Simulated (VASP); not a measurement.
# Y2C (R-3m) in VASP: notebook, part 2 of 2

VASP 6.6.1. The steps go on from the part before.

## 3. Single point, PBEsol (strained and its atoms moved)

INCAR reads:

```
SYSTEM = Y2C
  PREC = Accurate
  ENCUT = 520
  EDIFF = 1E-6
  ISMEAR = 0
  SIGMA = 0.1
  LREAL = .False.
  LASPH = .True.
  NELM = 100
  ALGO = Normal
  ISIF = 2
  LWAVE = .False.
  LCHARG = .False.
  GGA = PS
  NBANDS = 20
```

KPOINTS reads:

```
regular mesh
0
Gamma
  15 15 15
  0 0 0
```

POSCAR reads:

```
Y2C
1.0
    1.8888670803      1.0905379173      6.3303938400
   -1.8888670803      1.0905379173      6.3303938400
    0.0000000000     -2.1810758345      6.3303938400
Y C
2 1
Direct
    0.2511122263      0.2511122263      0.2511122263
    0.7488877737      0.7488877737      0.7488877737
    0.0000000000      0.0000000000      0.0000000000
```

Potentials or basis: VASP PAW PBE potentials, release 64 (Y_sv, C).

Command:

```console
$ cat potpaw_PBE.64/Y_sv/POTCAR potpaw_PBE.64/C/POTCAR > POTCAR
$ mpirun -np 1 vasp_std > vasp.out
```

OUTCAR:

```text
SYSTEM = Y2C
   PREC = Accurate
   ENCUT = 520
   EDIFF = 1E-6
   ISMEAR = 0
   LREAL = .False.
   LASPH = .True.
   NELM = 100
   ISIF = 2
   GGA = PS

 ion  position               nearest neighbor table
   1  0.251  0.251  0.251-   3 2.68   3 2.68   3 2.68   2 3.81   2 3.81   2 3.81   2 3.88   2 3.88
                             2 3.88
   2  0.749  0.749  0.749-   3 2.68   3 2.68   3 2.68   1 3.81   1 3.81   1 3.81   1 3.88   1 3.88
                             1 3.88
   3  0.000  0.000  0.000-   2 2.68   1 2.68   2 2.68   2 2.68   1 2.68   1 2.68

  LATTYP: Found a trigonal (rhomboedric) cell.
 ALAT       =     6.6955939218
 COS(alpha) =     0.8408324329

  Lattice vectors:

 A1 = (   1.8888670803,   1.0905379173,   6.3303938400)
 A2 = (  -1.8888670803,   1.0905379173,   6.3303938400)
 A3 = (   0.0000000000,  -2.1810758345,   6.3303938400)

Analysis of symmetry for initial positions (statically):
=====================================================================
 Subroutine PRICEL returns:
 Original cell was already a primitive cell.

 Routine SETGRP: Setting up the symmetry group for a
 trigonal (rhombohedral) supercell.

 Subroutine GETGRP returns: Found 12 space group operations
 (whereof 12 operations were pure point group operations)
 out of a pool of 12 trial point group operations.

The static configuration has the point symmetry D_3d.

Analysis of symmetry for dynamics (positions and initial velocities):
=====================================================================
 Subroutine PRICEL returns:
 Original cell was already a primitive cell.

 Routine SETGRP: Setting up the symmetry group for a
 trigonal (rhombohedral) supercell.

 Subroutine GETGRP returns: Found 12 space group operations
 (whereof 12 operations were pure point group operations)
 out of a pool of 12 trial point group operations.

The dynamic configuration has the point symmetry D_3d.

 Subroutine INISYM returns: Found 12 space group operations
 (whereof 12 operations are pure point group operations),
 and found     1 'primitive' translations

----------------------------------------------------------------------------------------

                                     Primitive cell

  volume of cell :      78.2392

  direct lattice vectors                    reciprocal lattice vectors
     1.888867080  1.090537917  6.330393840     0.264708939  0.152829777  0.052656018
    -1.888867080  1.090537917  6.330393840    -0.264708939  0.152829777  0.052656018
     0.000000000 -2.181075835  6.330393840     0.000000000 -0.305659554  0.052656018

  length of vectors
     6.695593922  6.695593922  6.695593922     0.310161924  0.310161924  0.310161924

  position of ions in fractional coordinates (direct lattice)
     0.251112226  0.251112226  0.251112226
     0.748887774  0.748887774  0.748887774
     0.000000000  0.000000000  0.000000000

  ion indices of the primitive-cell ions
   primitive index   ion index
                 1           1
                 2           2
                 3           3

----------------------------------------------------------------------------------------

 KPOINTS: regular mesh

Automatic generation of k-mesh.
 Grid dimensions read from file:
 generate k-points for:   15   15   15

 Generating k-lattice:

  Cartesian coordinates                     Fractional coordinates (reciprocal lattice)
     0.017647263  0.010188652  0.003510401     0.066666667  0.000000000  0.000000000
    -0.017647263  0.010188652  0.003510401     0.000000000  0.066666667  0.000000000
     0.000000000 -0.020377304  0.003510401     0.000000000  0.000000000  0.066666667

  Length of vectors
     0.020677462  0.020677462  0.020677462

  Shift w.r.t. Gamma in fractional coordinates (k-lattice)
     0.000000000  0.000000000  0.000000000

 Subroutine IBZKPT returns following result:
 ===========================================

 Found    344 irreducible k-points:

 Following reciprocal coordinates:
            Coordinates               Weight
  0.000000  0.000000  0.000000      1.000000
  0.066667  0.000000  0.000000      6.000000
  0.133333  0.000000 -0.000000      6.000000
  0.200000  0.000000  0.000000      6.000000
  0.266667  0.000000 -0.000000      6.000000
  0.333333 -0.000000 -0.000000      6.000000
[... 16 lines left out ...]
  0.133333  0.133333 -0.000000      6.000000
  0.200000  0.133333 -0.000000     12.000000
 [... further k-points ...]
   k-points           NKPTS =    344   k-points in BZ     NKDIM =    344   number of bands    NBANDS=     20
   number of dos      NEDOS =    301   number of ions     NIONS =      3
   total plane-waves  NPLWV = 125000
   dimension x,y,z NGX =    50 NGY =   50 NGZ =   50
   dimension x,y,z NGXF=   100 NGYF=  100 NGZF=  100
   ions per type =               2   1
   NGX,Y,Z   is equivalent  to a cutoff of  12.41, 12.41, 12.41 a.u.
   NGXF,Y,Z  is equivalent  to a cutoff of  24.83, 24.83, 24.83 a.u.
 SYSTEM =  Y2C
   PREC   = accura    normal or accurate (medium, high low for compatibility)
   ISTART =      0    job   : 0-new  1-cont  2-samecut
   ICHARG =      2    charge: 1-file 2-atom 10-const
   ISPIN  =      1    spin polarized calculation?
   LNONCOLLINEAR =      F non collinear calculations
   LSORBIT =      F    spin-orbit coupling
   LASPH  =      T    aspherical Exc in radial PAW
   ENCUT  =  520.0 eV  38.22 Ry    6.18 a.u.  12.45 12.45 12.45*2*pi/ulx,y,z
   NELM   =    100;   NELMIN=  2; NELMDL= -5     # of ELM steps
   EDIFF  = 0.1E-05   stopping-criterion for ELM
   LREAL  =      F    real-space projection
   EDIFFG = 0.1E-04   stopping-criterion for IOM
   NSW    =      0    number of steps for IOM
   IBRION =     -1    ionic relax: 0-MD 1-quasi-New 2-CG
   NFREE  =      0    steps in history (QN), initial steepest desc. (CG)
   ISIF   =      2    stress and relaxation
   ISYM   =      2    0-nonsym 1-usesym 2-fastsym
   POTIM  = 0.5000    time-step for ionic-motion
   TEBEG  =    0.0;   TEEND  =   0.0 temperature during run
   PSTRESS=    0.0 pullay stress
   NELECT =      26.0000    total number of electrons
   NUPDOWN=      -1.0000    fix difference up-down
   EMIN   =  10.00;   EMAX   =-10.00  energy-range for DOS
   EFERMI =   0.00;   METHOD = LEGACY
   ISMEAR =     0;   SIGMA  =   0.10  broadening in eV -4-tet -1-fermi 0-gaus
   EFERMI_NEDOS =   21; number of points for ismear=-14 and -15
   IALGO  =     38    algorithm
   IMIX   =      4    mixing-type and parameters
     AMIX     =   0.40;   BMIX     =  1.00
     AMIX_MAG =   1.60;   BMIX_MAG =  1.00
  volume/ion in A,a.u.               =      26.08       175.99
  Fermi-wavevector in a.u.,A,eV,Ry     =   1.133943  2.142842 17.494735  1.285827
  Thomas-Fermi vector in A             =   2.270646
   LORBIT       =      0    0 simple, 1 ext, 2 COOP (PROOUT), +10 PAW based schemes
   GGA     = PS    functional components
   LHFCALC =     F    Hartree Fock is set to
   AEXX    =    0.0000 exact exchange contribution
   IVDW    =     0    specifies the selected vdW correction
   LEPSILON=     F    determine dielectric tensor
   LRPA    =     F    only Hartree local field effects (RPA)
 non-spin polarized calculation
 Gauss-broadening in eV      SIGMA  =   0.10
  energy-cutoff  :      520.00
  volume of cell :       78.24
 maximum number of plane-waves:      2127
 NGX is ok and might be reduce to    50
   NGX = 25   NGY = 25   NGZ = 25

 number of electron      26.0000000 magnetization

 Free energy of the ion-electron system (eV)
  ---------------------------------------------------
  ext. energy  EPLUGINS =         0.00000000
  ---------------------------------------------------
  free energy    TOTEN  =       -23.21288995 eV

  energy without entropy =      -23.20079444  energy(sigma->0) =      -23.20684220

 E-fermi :   2.3704     XC(G=0):  -9.5038

 val. band max:        2.3641764844   @ k =  -0.2667   0.2667   0.2000
 cond. band min:       2.3767009908   @ k =  -0.3333   0.4667   0.3333
 fundamental gap:      0.0125245064
 Fermi energy:         2.3703607122

 k-point     1 :       0.0000    0.0000    0.0000
  band No.  band energies     occupation
      1     -40.0143      2.00000
      2     -39.9876      2.00000
      3     -20.1414      2.00000
      4     -19.8701      2.00000
      5     -19.8701      2.00000
      6     -19.8363      2.00000
[... 12 lines left out ...]
     19       5.9297      0.00000
[... 513 lines left out ...]
      4     -19.9341      2.00000
      5     -19.9268      2.00000
      6     -19.8910      2.00000
[... 12 lines left out ...]
     19       5.9357      0.00000
     20       6.7730      0.00000

 [... further k-points ...]

------------------------ aborting loop because EDIFF is reached ----------------------------------------

  FORCE on cell =-STRESS in cart. coord.  units (eV):
  Direction    XX          YY          ZZ          XY          YZ          ZX
  --------------------------------------------------------------------------------------
  -------------------------------------------------------------------------------------
  Total       -5.2735903     -5.2735903     -8.5905273      0.0000000     -0.0000000      0.0000000
  in kB     -107.9923077   -107.9923077   -175.9163710      0.0000000     -0.0000000      0.0000000
  external PRESSURE =    -130.6336621 kB  Pullay stress =       0.0000000 kB

 VOLUME and BASIS-vectors are now :
 -----------------------------------------------------------------------------
  energy-cutoff  :      520.00
  volume of cell :       78.24
      direct lattice vectors                 reciprocal lattice vectors
     1.888867080  1.090537917  6.330393840     0.264708939  0.152829777  0.052656018
    -1.888867080  1.090537917  6.330393840    -0.264708939  0.152829777  0.052656018
     0.000000000 -2.181075835  6.330393840     0.000000000 -0.305659554  0.052656018

 POSITION                                       TOTAL-FORCE (eV/Angst)
 -----------------------------------------------------------------------------------
      0.00000      0.00000      4.76892         0.000000      0.000000      2.797209
      0.00000      0.00000     14.22226         0.000000     -0.000000     -2.797209
      0.00000      0.00000      0.00000        -0.000000      0.000000      0.000000
 -----------------------------------------------------------------------------------
    total drift:                               -0.000000     -0.000000      0.000000

  FREE ENERGIE OF THE ION-ELECTRON SYSTEM (eV)
  ---------------------------------------------------
  free  energy   TOTEN  =       -23.2128899537 eV

  energy  without entropy=      -23.2007944423  energy(sigma->0) =      -23.20684220
```

stdout:

```text
POSCAR found type information on POSCAR Y C
 POSCAR found :  2 types and       3 ions
 scaLAPACK will be used
 -----------------------------------------------------------------------------
|                                                                             |
|                                                                             |
|     You enforced a specific xc type in the INCAR file but a different       |
|     I HOPE YOU KNOW WHAT YOU ARE DOING!                                     |
|                                                                             |
 -----------------------------------------------------------------------------

 LDA part: xc-table for (Slater+PW92), standard interpolation
 POSCAR, INCAR and KPOINTS ok, starting setup
 FFT: planning ... GRIDC
 FFT: planning ... GRID_SOFT
 FFT: planning ... GRID
 WAVECAR not read
 entering main loop
```

Run time: 34 min. Hardware: 1 thread of Intel Xeon 8259CL, shared host; peak memory 0.78 GiB.

Results:

| Quantity | Value |
| --- | --- |
| Free energy | -23.2129 eV |
| Pressure | -13.1 GPa |
| Largest force | 2.797 eV/Å |
| Band gap on the k mesh | zero (bands 13 and 14 overlap by 0.22 eV) |

Forces in eV/Å, atoms in the order of the input:
```
Y    0.000  0.000  2.797
Y    0.000  0.000 -2.797
C    0.000  0.000  0.000
```

Stress tensor (GPa, compression positive):
```
-10.80   0.00   0.00
  0.00 -10.80   0.00
  0.00   0.00 -17.59
```

Caveat: the cell differs from its parent crystal (strained and its atoms moved); the cell stands under tension; the PAW data sets were made with another functional, which shifts forces and pressure a little.
